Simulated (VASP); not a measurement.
# B16WN18 (a cell with a defect) in VASP: further runs

B16WN18 (a cell with a defect) is run at these levels: PBE; tasks: single point.

All numbers are computed with VASP 6.6.1; they aren't measurements. Logs are shortened: lines on timing, memory, paths and dates and some standing lists are left out, and cuts for length are marked.

## 1. The cell of the first run

The cell holds a defect, 35 atoms: a = 7.465 Å, b = 7.465 Å, c = 6.495 Å, α = 90.00°, β = 90.00°, γ = 120.00°.

## 2. Single point, PBE, collinear spin

File INCAR:

```
SYSTEM = B16WN18
PREC = Accurate
ENCUT = 520
EDIFF = 1E-6
ISMEAR = 0
SIGMA = 0.01
LREAL = Auto
LASPH = .TRUE.
NELM = 200
ALGO = Normal
ISIF = 2
LWAVE = .FALSE.
LCHARG = .FALSE.
ISPIN = 2
MAGMOM = 0 0 0 0 0 0 0 0 0 0 0 0 0 0 0 0.01 0.33 -0.01 0 0 0 0.01 0 0 0 0.03 0 0.01 0 0 0 0 0 0 0
LORBIT = 11
NUPDOWN = 1.0
LMAXMIX = 4
GGA = PE
NELECT = 151.0
NBANDS = 103
GGA_COMPAT = .FALSE.
```

File KPOINTS:

```
Automatic mesh
0
Gamma
  1 1 1
  0.25 0.25 0.25
```

File POSCAR:

```
B16WN18
1.0
    7.4650312800      0.0000000000      0.0000000000
   -3.7325156400      6.4649067300      0.0000000000
    0.0000000000      0.0000000000      6.4954828800
B W N
16 1 18
Direct
    0.1237979407      0.2515852155      0.2706286125
    0.1246029232      0.5813654769      0.2428198246
    0.1933114425      0.4244143463      0.7991917627
    0.1231320273      0.9101827453      0.2612018618
    0.1961646609      0.7538829881      0.7422237912
    0.4645021000      0.2516406626      0.2563669113
    0.5613577881      0.0927625872      0.7428558706
    0.4588388147      0.5821767463      0.2455644055
    0.4586018921      0.9142978176      0.2442076783
    0.5181761499      0.7314848963      0.7318008116
    0.7922995525      0.2488403576      0.2512335120
    0.8647252109      0.0559226713      0.7966155992
    0.7925242962      0.5818850348      0.2421751519
    0.8743194830      0.4030073191      0.7849651804
    0.7913299785      0.9145259611      0.2542638427
    0.8448638317      0.7162272136      0.7134217559
    0.2667559829      0.1681830843      0.6460157789
    0.0869278324      0.1933280821      0.8307284251
    0.2379989716      0.1381874446      0.3036237225
    0.0888233025      0.5380203950      0.8036947100
    0.2358076004      0.4707868750      0.2476199193
    0.0741303146      0.8473762602      0.6911844763
    0.2359771794      0.8046083070      0.2419509531
    0.5501339950      0.2893310219      0.6912511740
    0.5692490197      0.1371460403      0.2437245048
    0.3928633993      0.5073214632      0.7184075724
    0.5696527413      0.4711937397      0.2424550743
    0.4227528654      0.8670286820      0.7364963904
    0.5693977555      0.8042798430      0.2450156056
    0.7694023780      0.1787643060      0.8012028365
    0.9026275521      0.1377524928      0.2680761442
    0.7391673847      0.4761945258      0.7226447301
    0.9024662472      0.4708680664      0.2473048492
    0.7446404131      0.8359584960      0.7440399673
    0.9031214127      0.8050243950      0.2450265937
```

Potentials or basis: VASP PAW PBE potentials, release 64 (B, W_sv, N).

Run with:

```console
$ cat potpaw_PBE.64/B/POTCAR potpaw_PBE.64/W_sv/POTCAR potpaw_PBE.64/N/POTCAR > POTCAR
$ mpirun -np 1 vasp_std > vasp.out
```

OUTCAR:

```text
SYSTEM = B16WN18
   PREC = Accurate
   ENCUT = 520
   EDIFF = 1E-6
   ISMEAR = 0
   LREAL = Auto
   LASPH = .TRUE.
   NELM = 200
   ISIF = 2
   ISPIN = 2
   LORBIT = 11
   NUPDOWN = 1.0
   GGA = PE
   NELECT = 151.0

 ion  position               nearest neighbor table
   1  0.124  0.252  0.271-  21 1.43  31 1.43  19 1.49
   2  0.125  0.581  0.243-  21 1.43  33 1.44  23 1.44
   3  0.193  0.424  0.799-  26 1.40  20 1.41  18 1.51  17 2.45
   4  0.123  0.910  0.261-  23 1.42  35 1.43  19 1.50
   5  0.196  0.754  0.742-  22 1.44  20 1.45  28 1.47
   6  0.465  0.252  0.256-  25 1.42  27 1.42  19 1.50
   7  0.561  0.093  0.743-  30 1.40  28 1.47  24 1.55  17 2.61
   8  0.459  0.582  0.246-  27 1.43  29 1.44  21 1.44
   9  0.459  0.914  0.244-  29 1.43  23 1.44  25 1.44
  10  0.518  0.731  0.732-  26 1.46  34 1.47  28 1.50
  11  0.792  0.249  0.251-  31 1.44  33 1.44  25 1.44
  12  0.865  0.056  0.797-  30 1.41  34 1.46  18 1.47
  13  0.793  0.582  0.242-  33 1.43  27 1.44  35 1.44
  14  0.874  0.403  0.785-  20 1.41  32 1.43  30 1.45
  15  0.791  0.915  0.254-  35 1.43  29 1.44  31 1.45
  16  0.845  0.716  0.713-  34 1.44  22 1.49  32 1.56
  17  0.267  0.168  0.646-  24 1.86  18 1.88  22 2.11  19 2.23  26 2.27   3 2.45   7 2.61
  18  0.087  0.193  0.831-  12 1.47   3 1.51  17 1.88
  19  0.238  0.138  0.304-   1 1.49   6 1.50   4 1.50  17 2.23
  20  0.089  0.538  0.804-  14 1.41   3 1.41   5 1.45
  21  0.236  0.471  0.248-   1 1.43   2 1.43   8 1.44
  22  0.074  0.847  0.691-   5 1.44  16 1.49  17 2.11
  23  0.236  0.805  0.242-   4 1.42   9 1.44   2 1.44
  24  0.550  0.289  0.691-  32 1.42   7 1.55  17 1.86
  25  0.569  0.137  0.244-   6 1.42   9 1.44  11 1.44
[... 8 lines left out ...]
  34  0.745  0.836  0.744-  16 1.44  12 1.46  10 1.47
  35  0.903  0.805  0.245-   4 1.43  15 1.43  13 1.44

  LATTYP: Found a hexagonal cell.
 ALAT       =     7.4650312800
 C/A-ratio  =     0.8701213212

  Lattice vectors:

 A1 = (   7.4650312800,   0.0000000000,   0.0000000000)
 A2 = (  -3.7325156400,   6.4649067300,   0.0000000000)
 A3 = (   0.0000000000,   0.0000000000,   6.4954828800)

Analysis of symmetry for initial positions (statically):
=====================================================================
 Subroutine PRICEL returns:
 Original cell was already a primitive cell.

 Routine SETGRP: Setting up the symmetry group for a
 hexagonal supercell.

 Subroutine GETGRP returns: Found  1 space group operations
 (whereof  1 operations were pure point group operations)
 out of a pool of 24 trial point group operations.

The static configuration has the point symmetry C_1 .

Analysis of symmetry for dynamics (positions and initial velocities):
=====================================================================
 Subroutine PRICEL returns:
 Original cell was already a primitive cell.

 Routine SETGRP: Setting up the symmetry group for a
 hexagonal supercell.

 Subroutine GETGRP returns: Found  1 space group operations
 (whereof  1 operations were pure point group operations)
 out of a pool of 24 trial point group operations.

The dynamic configuration has the point symmetry C_1 .

Analysis of structural, dynamic, and magnetic symmetry:
=====================================================================
 Subroutine PRICEL returns:
 Original cell was already a primitive cell.

 Routine SETGRP: Setting up the symmetry group for a
 hexagonal supercell.

 Subroutine GETGRP returns: Found  1 space group operations
 (whereof  1 operations were pure point group operations)
 out of a pool of 24 trial point group operations.

The overall configuration has the point symmetry C_1 .

 Subroutine INISYM returns: Found  1 space group operations
 (whereof  1 operations are pure point group operations),
 and found     1 'primitive' translations

----------------------------------------------------------------------------------------

                                     Primitive cell

  volume of cell :     313.4768

  direct lattice vectors                    reciprocal lattice vectors
     7.465031280  0.000000000  0.000000000     0.133957912  0.077340636  0.000000000
    -3.732515640  6.464906730  0.000000000     0.000000000  0.154681273  0.000000000
[... 104 lines left out ...]
 Found      6 irreducible k-points:

 Following reciprocal coordinates:
            Coordinates               Weight
  0.250000  0.250000  0.250000      2.000000
 -0.250000  0.500000  0.250000      2.000000
  0.500000  0.250000  0.250000      2.000000
 -0.250000 -0.250000  0.250000      2.000000
  0.250000  0.500000  0.250000      2.000000
  0.500000 -0.250000  0.250000      2.000000
   k-points           NKPTS =      6   k-points in BZ     NKDIM =      6   number of bands    NBANDS=    103
   number of dos      NEDOS =    301   number of ions     NIONS =     35
   total plane-waves  NPLWV = 150528
   dimension x,y,z NGX =    56 NGY =   56 NGZ =   48
   dimension x,y,z NGXF=   112 NGYF=  112 NGZF=   96
   ions per type =              16   1  18
   NGX,Y,Z   is equivalent  to a cutoff of  12.47, 12.47, 12.29 a.u.
   NGXF,Y,Z  is equivalent  to a cutoff of  24.94, 24.94, 24.57 a.u.
 SYSTEM =  B16WN18
   PREC   = accura    normal or accurate (medium, high low for compatibility)
   ISTART =      0    job   : 0-new  1-cont  2-samecut
   ICHARG =      2    charge: 1-file 2-atom 10-const
   ISPIN  =      2    spin polarized calculation?
   LNONCOLLINEAR =      F non collinear calculations
   LSORBIT =      F    spin-orbit coupling
   LASPH  =      T    aspherical Exc in radial PAW
   ENCUT  =  520.0 eV  38.22 Ry    6.18 a.u.  13.88 13.88 12.08*2*pi/ulx,y,z
   NELM   =    200;   NELMIN=  2; NELMDL= -5     # of ELM steps
   EDIFF  = 0.1E-05   stopping-criterion for ELM
   LREAL  =      T    real-space projection
   EDIFFG = 0.1E-04   stopping-criterion for IOM
   NSW    =      0    number of steps for IOM
   IBRION =     -1    ionic relax: 0-MD 1-quasi-New 2-CG
   NFREE  =      0    steps in history (QN), initial steepest desc. (CG)
   ISIF   =      2    stress and relaxation
   ISYM   =      2    0-nonsym 1-usesym 2-fastsym
   POTIM  = 0.5000    time-step for ionic-motion
   TEBEG  =    0.0;   TEEND  =   0.0 temperature during run
   PSTRESS=    0.0 pullay stress
   NELECT =     151.0000    total number of electrons
   NUPDOWN=       1.0000    fix difference up-down
   EMIN   =  10.00;   EMAX   =-10.00  energy-range for DOS
   EFERMI =   0.00;   METHOD = LEGACY
   ISMEAR =     0;   SIGMA  =   0.01  broadening in eV -4-tet -1-fermi 0-gaus
   EFERMI_NEDOS =   21; number of points for ismear=-14 and -15
   IALGO  =     38    algorithm
   IMIX   =      4    mixing-type and parameters
     AMIX     =   0.40;   BMIX     =  1.00
     AMIX_MAG =   1.60;   BMIX_MAG =  1.00
  volume/ion in A,a.u.               =       8.96        60.44
  Fermi-wavevector in a.u.,A,eV,Ry     =   1.283311  2.425107 22.407272  1.646888
  Thomas-Fermi vector in A             =   2.415572
   LORBIT       =     11    0 simple, 1 ext, 2 COOP (PROOUT), +10 PAW based schemes
   GGA     = PE    functional components
   LHFCALC =     F    Hartree Fock is set to
   AEXX    =    0.0000 exact exchange contribution
   IVDW    =     0    specifies the selected vdW correction
   LEPSILON=     F    determine dielectric tensor
   LRPA    =     F    only Hartree local field effects (RPA)
 spin polarized calculation
 Gauss-broadening in eV      SIGMA  =   0.01
  energy-cutoff  :      520.00
  volume of cell :      313.48
 maximum number of plane-waves:      8452
   NGX = 27   NGY = 27   NGZ = 25

 number of electron     151.0000003 magnetization       1.0000022

 Free energy of the ion-electron system (eV)
  ---------------------------------------------------
  ext. energy  EPLUGINS =         0.00000000
  ---------------------------------------------------
  free energy    TOTEN  =      -307.58679094 eV

  energy without entropy =     -307.58679094  energy(sigma->0) =     -307.58679094

 E-fermi :   3.4737     XC(G=0): -10.4014

 val. band max:        4.1872794939   @ k =  -0.2500   0.5000   0.2500
 cond. band min:       4.9662573275   @ k =  -0.2500  -0.2500   0.2500
 fundamental gap:      0.7789778336
 Fermi energy:         4.4052377102

 spin component 1

 k-point     1 :       0.2500    0.2500    0.2500
  band No.  band energies     occupation
      1     -71.2393      1.00000
      2     -35.7848      1.00000
      3     -35.5034      1.00000
      4     -35.4103      1.00000
      5     -15.9898      1.00000
      6     -14.6127      1.00000
[... 529 lines left out ...]
     86       8.7907      0.00000
     87       9.1965      0.00000
 Fermi energy:         3.4737063220

 spin component 2

 k-point     1 :       0.2500    0.2500    0.2500
  band No.  band energies     occupation
      1     -70.9329      1.00000
      2     -35.5507      1.00000
      3     -35.0131      1.00000
      4     -34.9004      1.00000
      5     -15.9687      1.00000
      6     -14.6042      1.00000
[... 529 lines left out ...]
     86       8.8404      0.00000
     87       9.2414      0.00000
 [bands above 87 left out]

------------------------ aborting loop because EDIFF is reached ----------------------------------------

  FORCE on cell =-STRESS in cart. coord.  units (eV):
  Direction    XX          YY          ZZ          XY          YZ          ZX
  --------------------------------------------------------------------------------------
  -------------------------------------------------------------------------------------
  Total       30.0122351    -20.5255001      0.1475651     -7.3627631     -0.4828751     -1.0858208
  in kB      153.3923088   -104.9056774      0.7542039    -37.6310272     -2.4679709     -5.5496220
  external PRESSURE =      16.4136118 kB  Pullay stress =       0.0000000 kB

 VOLUME and BASIS-vectors are now :
 -----------------------------------------------------------------------------
  energy-cutoff  :      520.00
  volume of cell :      313.48
      direct lattice vectors                 reciprocal lattice vectors
     7.465031280  0.000000000  0.000000000     0.133957912  0.077340636  0.000000000
    -3.732515640  6.464906730  0.000000000     0.000000000  0.154681273  0.000000000
     0.000000000  0.000000000  6.495482880     0.000000000  0.000000000  0.153953142

 POSITION                                       TOTAL-FORCE (eV/Angst)
 -----------------------------------------------------------------------------------
     -0.01489      1.62647      1.75786        -0.189062      0.052961     -0.046690
     -1.23979      3.75847      1.57723        -0.195469      0.140624      0.024378
     -0.14106      2.74380      5.19114         0.209991     -0.085046     -0.054520
     -2.47809      5.88425      1.69663        -0.156648      0.132677      0.072473
     -1.34950      4.87378      4.82110         0.056009     -0.034334      0.080612
      2.52827      1.62683      1.66523        -0.138145      0.096639      0.079695
[... 27 lines left out ...]
      2.43854      5.40439      4.83290        -0.105889      0.104232      0.091065
      3.73706      5.20441      1.59157         0.177659     -0.113470     -0.009366
 -----------------------------------------------------------------------------------
    total drift:                               -0.004539      0.004604      0.001747

  FREE ENERGIE OF THE ION-ELECTRON SYSTEM (eV)
  ---------------------------------------------------
  free  energy   TOTEN  =      -307.5867909432 eV

  energy  without entropy=     -307.5867909432  energy(sigma->0) =     -307.58679094

 total charge

# of ion       s       p       d       tot
------------------------------------------
    1        0.749   1.420   0.000   2.168
    2        0.753   1.434   0.000   2.188
    3        0.756   1.456   0.000   2.212
    4        0.750   1.411   0.000   2.161
    5        0.740   1.393   0.000   2.133
    6        0.752   1.424   0.000   2.176
[... 27 lines left out ...]
   34        1.226   2.757   0.000   3.983
   35        1.231   2.807   0.000   4.038
--------------------------------------------------
tot         36.431  78.440   3.305 118.175

 magnetization (x)

# of ion       s       p       d       tot
------------------------------------------
    1        0.001   0.003   0.000   0.004
    2        0.000   0.001   0.000   0.001
    3       -0.000  -0.001   0.000  -0.001
    4        0.001   0.005   0.000   0.006
    5        0.001   0.004   0.000   0.005
    6        0.000  -0.000   0.000  -0.000
[... 27 lines left out ...]
   34        0.000   0.002   0.000   0.002
   35        0.000  -0.000   0.000  -0.000
--------------------------------------------------
tot          0.049   0.109   0.612   0.771
```

It took 8.9 min on 1 thread of Intel Xeon Platinum 8488C (Sapphire Rapids), shared host; peak memory 0.64 GiB.

Results:

```
Free energy                                           : -307.5868 eV
Largest force                                         : 0.354 eV/Å
Net moment                                            : 1.00 μB per cell
Site moments                                          : B +0.00, -0.00, +0.01 (each value once); W +0.65; N -0.01, +0.00, +0.02, +0.04, +0.01, -0.00 (each value once) μB
Valence electrons inside the program's atomic spheres : B 2.17, 2.19, 2.21, 2.16, 2.13, 2.18, 2.10, 2.04, 2.14, 2.25, 1.97 (each value once); W 12.02; N 3.92, 3.96, 4.06, 4.04, 3.88, 3.81, 3.90, 3.94, 4.03, 3.87, 3.98 (each value once)
```

Forces on the atoms (eV/Å):
```
B   -0.189  0.053 -0.047
B   -0.195  0.141  0.024
B    0.210 -0.085 -0.055
B   -0.157  0.133  0.072
B    0.056 -0.034  0.081
B   -0.138  0.097  0.080
B    0.093 -0.128 -0.023
B   -0.181  0.102 -0.029
B   -0.193  0.138 -0.013
B    0.133 -0.114 -0.124
B   -0.215  0.083  0.010
B    0.116 -0.042  0.106
B   -0.183  0.114 -0.073
B    0.064  0.040  0.015
B   -0.193  0.150  0.010
B    0.046 -0.047  0.007
W    0.117  0.228 -0.244
N   -0.171 -0.140  0.093
N    0.069 -0.147 -0.017
N   -0.132  0.118 -0.107
N    0.198 -0.079  0.018
N   -0.060 -0.066  0.055
N    0.184 -0.140  0.000
N   -0.146  0.033 -0.022
N    0.225 -0.080  0.028
N   -0.123  0.015  0.126
N    0.142 -0.091 -0.031
N   -0.057  0.099 -0.136
N    0.230 -0.123  0.004
N   -0.141  0.048 -0.033
N    0.198 -0.141  0.023
N    0.116  0.002  0.102
N    0.203 -0.126  0.018
N   -0.106  0.104  0.091
N    0.178 -0.113 -0.009
```

Caveat: the k points lie up to 0.97 Å⁻¹ apart; the cell carries a net charge on a neutralising background, which shifts energy and pressure; the cell is charged against a uniform background, so pressure and absolute levels hang on convention; spin-orbit coupling is left out, which moves the levels of the heavy elements; the total moment is fixed, so each spin has its own Fermi level.

(Continued in part 2 of 2.)
